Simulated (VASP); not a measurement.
# TaTlP2O8 (P1) in VASP: notebook, part 2 of 2

VASP 6.6.1. Earlier steps stand in the parts before.

## 3. Single point, PBEsol (a frame of molecular dynamics)

INCAR reads:

```
PREC = Accurate
ENCUT = 520
EDIFF = 1E-6
ISMEAR = -1
SIGMA = 0.05
LREAL = Auto
LASPH = True
NELM = 60
ALGO = Normal
ISIF = 2
LWAVE = False
LCHARG = False
GGA = PS
NBANDS = 100
```

KPOINTS reads:

```
regular mesh
0
Gamma
  2 1 1
```

POSCAR reads:

```
TaTlP2O8
1.0
   -2.6771800000     -4.6370110000      0.0000000000
    8.0315390000     -4.6370110000      0.0000000000
    0.0000000000      0.0000000000      8.3733890000
Ta Tl P O
2 2 4 16
Direct
    0.6281829957      0.4533326617     -0.0355292224
    0.0771324891     -0.0205443120      0.0028184526
    0.4696480000      0.5020124079      0.3776009929
    0.0728653036     -0.0505664564      0.4681378113
    0.1514481632      0.3055272462      0.1809661536
    0.0923574578      0.6368838574      0.8056355676
    0.6010534309      0.7937243689      0.2022717445
    0.5673717715      0.1279899605      0.7880799519
    0.8239048486      0.5675302806      0.8303806261
    1.0654141194      0.7876330268      0.8802887337
    0.2849882649      0.5391201964      0.8950497821
    1.1623312762      0.1304195928      0.1787567734
    0.9372239314      0.3652745962      0.0821292311
    0.4181863649      0.3373650022      0.1233311865
    0.0855630297      0.3689538994      0.3369483969
    0.1060352525      0.6268506518      0.6404336404
    0.3373238222      0.0798198938      0.8691462919
    0.5906618181      0.2986610668      0.8146641700
    0.8082389124      0.0588929533      0.9114469661
    0.5953699634      0.6406633347      0.1247642979
    0.3605377504      0.8764228692      0.1077460990
    0.8456165489      0.8869866301      0.1561733248
    0.5684605822      0.8074257376      0.3809926901
    0.6497662488      0.0748600245      0.6425833077
```

Potentials or basis: VASP PAW PBE potentials, release 64 (Ta_pv, Tl_d, P, O).

Command:

```console
cat potpaw_PBE.64/Ta_pv/POTCAR potpaw_PBE.64/Tl_d/POTCAR potpaw_PBE.64/P/POTCAR potpaw_PBE.64/O/POTCAR > POTCAR
mpirun -np 1 vasp_std > vasp.out
```

OUTCAR:

```text
PREC = Accurate
   ENCUT = 520
   EDIFF = 1E-6
   ISMEAR = -1
   LREAL = Auto
   LASPH = True
   NELM = 60
   ISIF = 2
   GGA = PS

 ion  position               nearest neighbor table
   1  0.628  0.453  0.964-   9 1.87  18 1.92  14 2.05  11 2.09  13 2.09  20 2.20   3 3.59
   2  0.077  0.979  0.003-  19 1.79  22 1.98  21 2.00  17 2.01  10 2.05  12 2.08
   3  0.470  0.502  0.378-  15 2.42  20 2.57  14 2.63  23 2.88   5 2.99   7 3.16   1 3.59
   4  0.073  0.949  0.468-  24 2.94  22 2.94  12 2.99  23 3.05
   5  0.151  0.306  0.181-  15 1.48  13 1.52  14 1.54  12 1.63   3 2.99
   6  0.092  0.637  0.806-  16 1.39  10 1.54  11 1.56   9 1.59
   7  0.601  0.794  0.202-  23 1.51  20 1.56  22 1.62  21 1.70   3 3.16
   8  0.567  0.128  0.788-  24 1.39  17 1.48  18 1.60  19 1.77
   9  0.824  0.568  0.830-   6 1.59   1 1.87
  10  0.065  0.788  0.880-   6 1.54   2 2.05
  11  0.285  0.539  0.895-   6 1.56   1 2.09
  12  0.162  0.130  0.179-   5 1.63   2 2.08   4 2.99
  13  0.937  0.365  0.082-   5 1.52   1 2.09
  14  0.418  0.337  0.123-   5 1.54   1 2.05   3 2.63
  15  0.086  0.369  0.337-   5 1.48   3 2.42
[... 318 lines left out ...]
     94       6.4257      0.00000

 k-point     2 :       0.5000    0.0000    0.0000
  band No.  band energies     occupation
      1     -35.5763      2.00000
      2     -35.5005      2.00000
      3     -35.4142      2.00000
      4     -34.9735      2.00000
      5     -34.8859      2.00000
      6     -34.7574      2.00000
[... 86 lines left out ...]
     93       5.9686      0.00000
     94       6.1413      0.00000
 [bands above 94 left out]

------------------------ aborting loop because EDIFF is reached ----------------------------------------

  FORCE on cell =-STRESS in cart. coord.  units (eV):
  Direction    XX          YY          ZZ          XY          YZ          ZX
  --------------------------------------------------------------------------------------
  -------------------------------------------------------------------------------------
  Total      -19.8187527     -2.2426711     22.5076273     -1.8541384      7.9588846      4.2596077
  in kB      -76.3677479     -8.6417011     86.7288089     -7.1445655     30.6680295     16.4135781
  external PRESSURE =       0.5731199 kB  Pullay stress =       0.0000000 kB

 VOLUME and BASIS-vectors are now :
 -----------------------------------------------------------------------------
  energy-cutoff  :      520.00
  volume of cell :      415.79
      direct lattice vectors                 reciprocal lattice vectors
    -2.677180000 -4.637011000  0.000000000    -0.093381851 -0.161742117  0.000000000
     8.031539000 -4.637011000  0.000000000     0.093381851 -0.053914046  0.000000000
     0.000000000  0.000000000  8.373389000     0.000000000  0.000000000  0.119425958

 POSITION                                       TOTAL-FORCE (eV/Angst)
 -----------------------------------------------------------------------------------
      1.95920     -5.01500      8.07589         1.249893      0.518607      1.268163
      7.66004     -4.89941      0.02360        -3.740274     -0.974424      3.167174
      2.77460     -4.50560      3.16180        -0.055511     -0.687860      2.141097
      7.43034     -4.74041      3.91990        -0.191899      0.151976     -0.022093
      2.04840     -2.11900      1.51530        -2.144877      2.219603      0.921296
      4.86790     -3.38150      6.74590         0.116978     -0.046879      4.422971
[... 16 lines left out ...]
      4.96300     -6.38000      3.19020        -0.538700      0.278505     -0.898162
     -1.13830     -3.36010      5.38060        -2.016812     -0.009180     -6.078401
 -----------------------------------------------------------------------------------
    total drift:                                0.002488      0.019720     -0.001391

  FREE ENERGIE OF THE ION-ELECTRON SYSTEM (eV)
  ---------------------------------------------------
  free  energy   TOTEN  =      -187.5707898495 eV

  energy  without entropy=     -187.5707898475  energy(sigma->0) =     -187.57078985
```

OSZICAR:

```text
N       E                     dE             d eps       ncg     rms          rms(c)
DAV:   1     0.132092321153E+04    0.13209E+04   -0.86850E+04   408   0.153E+03
DAV:   2    -0.103834831534E+03   -0.14248E+04   -0.13804E+04   496   0.382E+02
DAV:   3    -0.216485771500E+03   -0.11265E+03   -0.11188E+03   448   0.111E+02
DAV:   4    -0.218724013406E+03   -0.22382E+01   -0.22304E+01   496   0.163E+01
DAV:   5    -0.218775234345E+03   -0.51221E-01   -0.51132E-01   456   0.231E+00    0.642E+01
DAV:   6    -0.187753857065E+03    0.31021E+02   -0.12595E+02   432   0.427E+01    0.306E+01
DAV:   7    -0.187837022632E+03   -0.83166E-01   -0.11608E+01   472   0.123E+01    0.125E+01
DAV:   8    -0.187573013804E+03    0.26401E+00   -0.11723E+00   464   0.443E+00    0.402E+00
DAV:   9    -0.187561037959E+03    0.11976E-01   -0.17305E-01   456   0.170E+00    0.140E+00
DAV:  10    -0.187568514190E+03   -0.74762E-02   -0.57665E-02   464   0.966E-01    0.595E-01
DAV:  11    -0.187568948113E+03   -0.43392E-03   -0.10943E-02   488   0.462E-01    0.346E-01
DAV:  12    -0.187570406924E+03   -0.14588E-02   -0.41004E-03   424   0.238E-01    0.960E-02
DAV:  13    -0.187570687973E+03   -0.28105E-03   -0.51139E-04   464   0.951E-02    0.346E-02
DAV:  14    -0.187570758783E+03   -0.70810E-04   -0.97348E-05   432   0.397E-02    0.195E-02
DAV:  15    -0.187570784179E+03   -0.25396E-04   -0.29592E-05   464   0.239E-02    0.131E-02
DAV:  16    -0.187570789003E+03   -0.48242E-05   -0.11036E-05   472   0.149E-02    0.571E-03
DAV:  17    -0.187570789849E+03   -0.84630E-06   -0.32592E-06   360   0.864E-03
   1 F= -.18757079E+03 E0= -.18757079E+03  d E =-.199021E-08
```

stdout:

```text
POSCAR found type information on POSCAR TaTlP O
 POSCAR found :  4 types and      24 ions
 scaLAPACK will be used
 -----------------------------------------------------------------------------
|                                                                             |
|                                                                             |
|     You enforced a specific xc type in the INCAR file but a different       |
|     I HOPE YOU KNOW WHAT YOU ARE DOING!                                     |
|                                                                             |
 -----------------------------------------------------------------------------

 LDA part: xc-table for (Slater+PW92), standard interpolation
 POSCAR, INCAR and KPOINTS ok, starting setup
 FFT: planning ... GRIDC
 FFT: planning ... GRID_SOFT
 FFT: planning ... GRID
 WAVECAR not read
 entering main loop
```

It took 1.8 min on 1 thread of Intel Xeon Platinum 8488C (Sapphire Rapids), shared host; peak memory 0.44 GiB.

Results:

- Free energy: -187.5708 eV
- Pressure: 0.1 GPa
- Largest force: 7.556 eV/Å
- Band gap on the k mesh: 2.08 eV (least direct gap 2.38 eV)

Forces in eV/Å, atoms in the order of the input:
```
Ta   1.250  0.519  1.268
Ta  -3.740 -0.974  3.167
Tl  -0.056 -0.688  2.141
Tl  -0.192  0.152 -0.022
P   -2.145  2.220  0.921
P    0.117 -0.047  4.423
P    3.469  0.142 -1.579
P    0.669 -3.514  5.806
O   -0.144  1.260  1.909
O    0.991 -0.750  0.194
O   -0.964 -1.053  0.621
O    1.470  0.636 -1.097
O    2.378  1.976 -3.915
O    0.410 -1.419 -1.059
O   -0.358 -0.432  2.050
O   -0.472 -1.749 -7.336
O    0.690  2.262  0.285
O   -1.000  0.484 -0.158
O    3.676  1.413 -1.993
O   -0.849 -0.671 -0.270
O   -2.002 -1.419  1.343
O   -0.642  1.383  0.278
O   -0.539  0.279 -0.898
O   -2.017 -0.009 -6.078
```

Caveat: the k points lie up to 0.75 Å⁻¹ apart, far too coarse for converged energies, pressures or gaps; the cell differs from its parent crystal (a frame of molecular dynamics); the PAW data sets were made with another functional, which shifts forces and pressure a little; spin-orbit coupling is left out, which moves the levels of the heavy elements. A k mesh can miss the band edges.

## 4. Single point, PBEsol (a frame of molecular dynamics)

Changes to INCAR since step 3:

```diff
@@ -7,3 +7,3 @@
 LASPH = True
-NELM = 60
+NELM = 80
 ALGO = Normal
```

KPOINTS is that of step 3.

POSCAR reads:

```
TaTlP2O8
1.0
   -2.6771800000     -4.6370110000      0.0000000000
    8.0315390000     -4.6370110000      0.0000000000
    0.0000000000      0.0000000000      8.3733890000
Ta Tl P O
2 2 4 16
Direct
    0.6090535610      0.4430465957      0.0062340350
    0.0936681434     -0.0554107401     -0.0282561816
    0.5166673543      0.5238736321      0.4946742591
    0.0839287078     -0.0697385323      0.5139615513
    0.1009624369      0.2972897992      0.1772161785
    0.1228233941      0.6079059486      0.7831476598
    0.5945484656      0.7856294119      0.1626103839
    0.6015422698      0.1169809340      0.7589041904
    0.8893256045      0.5414883401      0.8702688959
    1.1278744301      0.7705899040      0.8637482386
    0.3611188962      0.5322367589      0.8299626352
    1.0643070917      0.1511094773      0.0791435821
    0.8700664754      0.4005365057      0.1470611242
    0.3275063955      0.3741740620      0.0791316395
    0.1404243085      0.2904351395      0.3422270242
    0.0938656949      0.6323564339      0.5985031867
    0.4150760731      0.0266740112      0.8921716165
    0.6187660182      0.2806495752      0.8503008758
    0.8619025439      0.0575690727      0.7933346940
    0.5714263493      0.6229206126      0.1320492814
    0.3283671854      0.8545931311      0.1326702963
    0.7611029277      0.8637584323      0.0430291725
    0.7162766452      0.8455915496      0.3131229183
    0.4238411630      0.1216826669      0.6192713607
```

Command:

```console
cat potpaw_PBE.64/Ta_pv/POTCAR potpaw_PBE.64/Tl_d/POTCAR potpaw_PBE.64/P/POTCAR potpaw_PBE.64/O/POTCAR > POTCAR
mpirun -np 1 vasp_std > vasp.out
```

Wall time 1.9 min (1 thread of Intel Xeon Platinum 8488C (Sapphire Rapids), shared host); peak memory 0.44 GiB.

Results (log left out):

```yaml
Free_energy: -187.5085 eV
Pressure: -3.2 GPa
Largest_force: 7.251 eV/Å
Band_gap_on_the_k_mesh: 2.66 eV
```

Forces in eV/Å, atoms in the order of the input:
```
Ta  -0.192 -3.657 -6.259
Ta   0.721 -2.300  0.883
Tl  -0.179  0.045  0.060
Tl  -0.042  0.011 -0.445
P   -1.258  1.902 -5.672
P    2.625  1.403 -0.687
P    2.939 -1.890  1.785
P    3.231  2.690  4.330
O   -0.066 -0.591 -0.741
O   -1.243  0.402 -1.675
O   -0.488 -1.014  0.047
O    0.650 -0.207  1.076
O   -1.324 -0.023  0.326
O    0.414  5.002  3.212
O   -0.999 -1.073  5.166
O   -0.671 -0.001  2.369
O    0.486  0.262 -1.215
O   -1.192  0.206 -0.299
O   -1.338 -0.224 -0.671
O   -0.028  0.182  0.147
O    0.672  1.187  0.212
O   -0.616 -2.397 -2.671
O   -1.017  2.272  0.877
O   -1.085 -2.186 -0.154
```

Stress tensor (GPa, compression positive):
```
-4.68  1.77 -1.47
 1.77 -6.08  2.81
-1.47  2.81  1.29
```

Levels at points of the mesh, in eV from the valence-band top:
```tsv
k point	band 79	band 80	band 81	band 82	band 83	band 84	band 85	band 86
(0.00, 0.00, 0.00)	-0.49	-0.36	-0.29	0.00	2.66	3.01	3.14	3.36
(0.50, 0.00, 0.00)	-0.57	-0.44	-0.28	-0.05	2.93	3.21	3.37	3.61
```

Caveat: the k points lie up to 0.75 Å⁻¹ apart, far too coarse for converged energies, pressures or gaps; the cell differs from its parent crystal (a frame of molecular dynamics); the PAW data sets were made with another functional, which shifts forces and pressure a little; spin-orbit coupling is left out, which moves the levels of the heavy elements. A k mesh can miss the band edges.
